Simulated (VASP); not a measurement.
# Ta2O5 (P2/m) in VASP: single point with PBEsol

Aim: the single point of Ta2O5 with PBEsol.

Everything below comes from runs of VASP 6.6.1. Logs are shortened: lines on timing, memory, paths and dates and some standing lists are left out, and cuts for length are marked.

### 1 The cell of the first run

Symmetry: P2/m, No. 10, monoclinic system. The conventional cell has a = 3.839 Å, b = 3.860 Å, c = 6.779 Å, α = 90.00°, β = 106.37°, γ = 90.00°. Within 2.6 Å of O (site symmetry m) lie 2 Ta at 1.93 Å. Within 2.6 Å of O (site symmetry m) lie 3 Ta at 1.98 to 2.20 Å and 2 O at 2.56 Å. Within 2.5 Å of O (site symmetry 2/m) lie 2 Ta at 1.90 Å. Within 2.5 Å of Ta (site symmetry m) lie 6 O at 1.90 to 2.20 Å.

### 2 Single point, PBEsol

File INCAR:

```
ALGO = Normal
EDIFF = 1E-6
ENCUT = 520
GGA = PS
ISIF = 2
ISMEAR = 0
LASPH = T
LCHARG = F
LREAL = F
LWAVE = F
NBANDS = 35
NELM = 80
PREC = Accurate
SIGMA = 0.02
```

File KPOINTS:

```
k-points
0
Gamma
  8 8 4
```

File POSCAR:

```
Ta2O5
1.0
    3.8393802709      0.0000000000     -0.0273891133
    0.0000000000      3.8598245608      0.0000000000
   -1.8645332562      0.0000000000      6.5173206712
O Ta
5 2
Direct
    0.6505452178      0.5000000000      0.7990690589
    0.3494547822      0.5000000000      0.2009309411
    0.1855020155      0.0000000000      0.8702948255
    0.8144979845      0.0000000000      0.1297051745
    0.5000000000      0.0000000000      0.5000000000
    0.6463656715      0.0000000000      0.7921547293
    0.3536343285      0.0000000000      0.2078452707
```

Potentials or basis: VASP PAW PBE potentials, release 64 (O, Ta_pv).

Launch:

```console
$ cat potpaw_PBE.64/O/POTCAR potpaw_PBE.64/Ta_pv/POTCAR > POTCAR
$ mpirun -np 1 vasp_std > vasp.out
```

OUTCAR:

```text
EDIFF = 1E-6
   ENCUT = 520
   GGA = PS
   ISIF = 2
   ISMEAR = 0
   LASPH = T
   LREAL = F
   NELM = 80
   PREC = Accurate

 ion  position               nearest neighbor table
   1  0.651  0.500  0.799-   6 1.93   6 1.93
   2  0.349  0.500  0.201-   7 1.93   7 1.93
   3  0.186  0.000  0.870-   6 1.98   6 1.99   7 2.20
   4  0.814  0.000  0.130-   7 1.98   7 1.99   6 2.20
   5  0.500  0.000  0.500-   6 1.90   7 1.90
   6  0.646  0.000  0.792-   5 1.90   1 1.93   1 1.93   3 1.98   3 1.99   4 2.20   7 3.32   7 3.32

   7  0.354  0.000  0.208-   5 1.90   2 1.93   2 1.93   4 1.98   4 1.99   3 2.20   6 3.32   6 3.32

  LATTYP: Found a simple monoclinic cell.
 ALAT       =     3.8394779630
 B/A-ratio  =     1.0052993136
 C/A-ratio  =     1.7655491322
 COS(beta)  =    -0.2819055180

  Lattice vectors:

 A1 = (   3.8393802709,   0.0000000000,  -0.0273891133)
 A2 = (   0.0000000000,   3.8598245608,   0.0000000000)
 A3 = (  -1.8645332562,   0.0000000000,   6.5173206712)

Analysis of symmetry for initial positions (statically):
=====================================================================
 Subroutine PRICEL returns:
 Original cell was already a primitive cell.

 Routine SETGRP: Setting up the symmetry group for a
 simple monoclinic supercell.

 Subroutine GETGRP returns: Found  4 space group operations
 (whereof  4 operations were pure point group operations)
 out of a pool of  4 trial point group operations.

The static configuration has the point symmetry C_2h.

Analysis of symmetry for dynamics (positions and initial velocities):
=====================================================================
 Subroutine PRICEL returns:
 Original cell was already a primitive cell.

 Routine SETGRP: Setting up the symmetry group for a
 simple monoclinic supercell.

 Subroutine GETGRP returns: Found  4 space group operations
 (whereof  4 operations were pure point group operations)
 out of a pool of  4 trial point group operations.

The dynamic configuration has the point symmetry C_2h.

 Subroutine INISYM returns: Found  4 space group operations
 (whereof  4 operations are pure point group operations),
 and found     1 'primitive' translations

----------------------------------------------------------------------------------------

                                     Primitive cell

  volume of cell :      96.3852

  direct lattice vectors                    reciprocal lattice vectors
     3.839380271  0.000000000 -0.027389113     0.260991354  0.000000000  0.074666736
     0.000000000  3.859824561  0.000000000     0.000000000  0.259079133  0.000000000
    -1.864533256  0.000000000  6.517320671     0.001096819  0.000000000  0.153751074

  length of vectors
     3.839477963  3.859824561  6.778786985     0.271461983  0.259079133  0.153754987

  position of ions in fractional coordinates (direct lattice)
     0.650545218  0.500000000  0.799069059
     0.349454782  0.500000000  0.200930941
     0.185502015  0.000000000  0.870294825
     0.814497985  0.000000000  0.129705175
     0.500000000  0.000000000  0.500000000
     0.646365671  0.000000000  0.792154729
     0.353634329  0.000000000  0.207845271

  ion indices of the primitive-cell ions
   primitive index   ion index
                 1           1
                 2           2
                 3           3
                 4           4
                 5           5
                 6           6
                 7           7

----------------------------------------------------------------------------------------

 KPOINTS: k-points

Automatic generation of k-mesh.
 Grid dimensions read from file:
 generate k-points for:    8    8    4

 Generating k-lattice:

  Cartesian coordinates                     Fractional coordinates (reciprocal lattice)
     0.032623919  0.000000000  0.009333342     0.125000000  0.000000000  0.000000000
     0.000000000  0.032384892  0.000000000     0.000000000  0.125000000  0.000000000
     0.000274205  0.000000000  0.038437769     0.000000000  0.000000000  0.250000000

  Length of vectors
     0.033932748  0.032384892  0.038438747

  Shift w.r.t. Gamma in fractional coordinates (k-lattice)
     0.000000000  0.000000000  0.000000000

 Subroutine IBZKPT returns following result:
 ===========================================

 Found     90 irreducible k-points:

 Following reciprocal coordinates:
            Coordinates               Weight
  0.000000  0.000000  0.000000      1.000000
  0.125000  0.000000 -0.000000      2.000000
  0.250000  0.000000 -0.000000      2.000000
  0.375000  0.000000 -0.000000      2.000000
  0.500000  0.000000 -0.000000      1.000000
  0.000000  0.125000  0.000000      2.000000
[... 16 lines left out ...]
  0.250000  0.500000 -0.000000      2.000000
  0.375000  0.500000 -0.000000      2.000000
 [... further k-points ...]
   k-points           NKPTS =     90   k-points in BZ     NKDIM =     90   number of bands    NBANDS=     35
   number of dos      NEDOS =    301   number of ions     NIONS =      7
   total plane-waves  NPLWV =  45000
   dimension x,y,z NGX =    30 NGY =   30 NGZ =   50
   dimension x,y,z NGXF=    60 NGYF=   60 NGZF=  100
   ions per type =               5   2
   NGX,Y,Z   is equivalent  to a cutoff of  12.99, 12.92, 12.26 a.u.
   NGXF,Y,Z  is equivalent  to a cutoff of  25.98, 25.84, 24.52 a.u.
 SYSTEM =  unknown system
   PREC   = accura    normal or accurate (medium, high low for compatibility)
   ISTART =      0    job   : 0-new  1-cont  2-samecut
   ICHARG =      2    charge: 1-file 2-atom 10-const
   ISPIN  =      1    spin polarized calculation?
   LNONCOLLINEAR =      F non collinear calculations
   LSORBIT =      F    spin-orbit coupling
   LASPH  =      T    aspherical Exc in radial PAW
   ENCUT  =  520.0 eV  38.22 Ry    6.18 a.u.   7.14  7.18 12.60*2*pi/ulx,y,z
   NELM   =     80;   NELMIN=  2; NELMDL= -5     # of ELM steps
   EDIFF  = 0.1E-05   stopping-criterion for ELM
   LREAL  =      F    real-space projection
   EDIFFG = 0.1E-04   stopping-criterion for IOM
   NSW    =      0    number of steps for IOM
   IBRION =     -1    ionic relax: 0-MD 1-quasi-New 2-CG
   NFREE  =      0    steps in history (QN), initial steepest desc. (CG)
   ISIF   =      2    stress and relaxation
   ISYM   =      2    0-nonsym 1-usesym 2-fastsym
   POTIM  = 0.5000    time-step for ionic-motion
   TEBEG  =    0.0;   TEEND  =   0.0 temperature during run
   PSTRESS=    0.0 pullay stress
   NELECT =      52.0000    total number of electrons
   NUPDOWN=      -1.0000    fix difference up-down
   EMIN   =  10.00;   EMAX   =-10.00  energy-range for DOS
   EFERMI =   0.00;   METHOD = LEGACY
   ISMEAR =     0;   SIGMA  =   0.02  broadening in eV -4-tet -1-fermi 0-gaus
   EFERMI_NEDOS =   21; number of points for ismear=-14 and -15
   IALGO  =     38    algorithm
   IMIX   =      4    mixing-type and parameters
     AMIX     =   0.40;   BMIX     =  1.00
     AMIX_MAG =   1.60;   BMIX_MAG =  1.00
  volume/ion in A,a.u.               =      13.77        92.92
  Fermi-wavevector in a.u.,A,eV,Ry     =   1.332721  2.518477 24.165908  1.776144
  Thomas-Fermi vector in A             =   2.461634
   LORBIT       =      0    0 simple, 1 ext, 2 COOP (PROOUT), +10 PAW based schemes
   GGA     = PS    functional components
   LHFCALC =     F    Hartree Fock is set to
   AEXX    =    0.0000 exact exchange contribution
   IVDW    =     0    specifies the selected vdW correction
   LEPSILON=     F    determine dielectric tensor
   LRPA    =     F    only Hartree local field effects (RPA)
 non-spin polarized calculation
 Gauss-broadening in eV      SIGMA  =   0.02
  energy-cutoff  :      520.00
  volume of cell :       96.39
 maximum number of plane-waves:      2616
 NGX is ok and might be reduce to    30
   NGX = 15   NGY = 15   NGZ = 25

 number of electron      52.0000012 magnetization

 Free energy of the ion-electron system (eV)
  ---------------------------------------------------
  ext. energy  EPLUGINS =         0.00000000
  ---------------------------------------------------
  free energy    TOTEN  =       -71.13029117 eV

  energy without entropy =      -71.13029117  energy(sigma->0) =      -71.13029117

 E-fermi :   1.1176     XC(G=0): -10.1515

 val. band max:        0.9279695835   @ k =   0.5000   0.5000   0.5000
 cond. band min:       3.0431462633   @ k =  -0.0000   0.0000   0.5000
 fundamental gap:      2.1151766798
 Fermi energy:         1.1175542277

 k-point     1 :       0.0000    0.0000    0.0000
  band No.  band energies     occupation
      1     -33.6734      2.00000
      2     -33.4890      2.00000
      3     -33.4251      2.00000
      4     -33.4163      2.00000
      5     -33.2833      2.00000
      6     -33.2616      2.00000
[... 27 lines left out ...]
     34       8.2506      0.00000
     35       8.4013      0.00000

 k-point     2 :       0.1250    0.0000   -0.0000
  band No.  band energies     occupation
      1     -33.6705      2.00000
      2     -33.5128      2.00000
      3     -33.4390      2.00000
      4     -33.4155      2.00000
      5     -33.2818      2.00000
      6     -33.2617      2.00000
[... 27 lines left out ...]
     34       8.3027      0.00000
     35       8.6435      0.00000

 k-point     3 :       0.2500    0.0000   -0.0000
  band No.  band energies     occupation
      1     -33.6652      2.00000
      2     -33.5639      2.00000
      3     -33.4683      2.00000
      4     -33.4213      2.00000
      5     -33.2780      2.00000
      6     -33.2624      2.00000
[... 27 lines left out ...]
     34       8.1547      0.00000
     35       8.9734      0.00000

 k-point     4 :       0.3750    0.0000   -0.0000
  band No.  band energies     occupation
      1     -33.6638      2.00000
      2     -33.6125      2.00000
      3     -33.4879      2.00000
      4     -33.4343      2.00000
      5     -33.2730      2.00000
      6     -33.2641      2.00000
[... 27 lines left out ...]
     34       8.5765      0.00000
     35       9.3001      0.00000

 k-point     5 :       0.5000    0.0000   -0.0000
  band No.  band energies     occupation
      1     -33.6639      2.00000
      2     -33.6336      2.00000
      3     -33.4916      2.00000
      4     -33.4421      2.00000
      5     -33.2695      2.00000
      6     -33.2662      2.00000
[... 638 lines left out ...]
 k-point    22 :       0.1250    0.5000   -0.0000
  band No.  band energies     occupation
      1     -33.6647      2.00000
      2     -33.5076      2.00000
      3     -33.4341      2.00000
      4     -33.4108      2.00000
      5     -33.4079      2.00000
      6     -33.3851      2.00000
[... 27 lines left out ...]
     34       8.5682      0.00000
     35       9.4197      0.00000

 k-point    23 :       0.2500    0.5000   -0.0000
  band No.  band energies     occupation
      1     -33.6595      2.00000
      2     -33.5585      2.00000
      3     -33.4632      2.00000
      4     -33.4166      2.00000
      5     -33.4035      2.00000
      6     -33.3859      2.00000
[... 27 lines left out ...]
     34       8.9859      0.00000
     35       9.8965      0.00000

 k-point    24 :       0.3750    0.5000   -0.0000
  band No.  band energies     occupation
      1     -33.6581      2.00000
      2     -33.6069      2.00000
      3     -33.4829      2.00000
      4     -33.4295      2.00000
      5     -33.3979      2.00000
      6     -33.3878      2.00000
[... 27 lines left out ...]
     34       9.2877      0.00000
     35      10.0719      0.00000

 [... further k-points ...]
[... 5 lines left out ...]
  --------------------------------------------------------------------------------------
  -------------------------------------------------------------------------------------
  Total        0.4251265      0.7198578      0.4888843      0.0000000      0.0000000     -0.0076779
  in kB        7.0667252     11.9659380      8.1265485      0.0000000      0.0000000     -0.1276270
  external PRESSURE =       9.0530706 kB  Pullay stress =       0.0000000 kB

 VOLUME and BASIS-vectors are now :
 -----------------------------------------------------------------------------
  energy-cutoff  :      520.00
  volume of cell :       96.39
      direct lattice vectors                 reciprocal lattice vectors
     3.839380271  0.000000000 -0.027389113     0.260991354  0.000000000  0.074666736
     0.000000000  3.859824561  0.000000000     0.000000000  0.259079133  0.000000000
    -1.864533256  0.000000000  6.517320671     0.001096819  0.000000000  0.153751074

 POSITION                                       TOTAL-FORCE (eV/Angst)
 -----------------------------------------------------------------------------------
      1.00780      1.92991      5.18997         0.000427      0.000000      0.000181
      0.96705      1.92991      1.29996        -0.000427     -0.000000     -0.000181
     -0.91048      0.00000      5.66691        -0.001439      0.000000      0.004032
      2.88533      0.00000      0.82302         0.001439      0.000000     -0.004032
      0.98742      0.00000      3.24497         0.000000      0.000000      0.000000
      1.00464      0.00000      5.14502         0.000886      0.000000      0.058405
      0.97020      0.00000      1.34491        -0.000886      0.000000     -0.058405
 -----------------------------------------------------------------------------------
    total drift:                               -0.000000      0.000000      0.000000

  FREE ENERGIE OF THE ION-ELECTRON SYSTEM (eV)
  ---------------------------------------------------
  free  energy   TOTEN  =       -71.1302911740 eV

  energy  without entropy=      -71.1302911740  energy(sigma->0) =      -71.13029117
```

Run time: 13 min. Hardware: 1 thread of AMD EPYC, shared host; peak memory 0.33 GiB.

Results:

```yaml
Free_energy: -71.1303 eV
Pressure: 0.9 GPa
Largest_force: 0.058 eV/Å
Band_gap_on_the_k_mesh: 2.12 eV (least direct gap 2.74 eV)
```

Forces on the atoms (eV/Å):
```
O    0.000  0.000  0.000
O    0.000  0.000  0.000
O   -0.001  0.000  0.004
O    0.001  0.000 -0.004
O    0.000  0.000  0.000
Ta   0.001  0.000  0.058
Ta  -0.001  0.000 -0.058
```

Stress tensor (GPa, compression positive):
```
 0.71  0.00 -0.01
 0.00  1.20  0.00
-0.01  0.00  0.81
```

Caveat: the PAW data sets were made with another functional, which shifts forces and pressure a little; spin-orbit coupling is left out, which moves the levels of the heavy elements. A k mesh can miss the band edges.
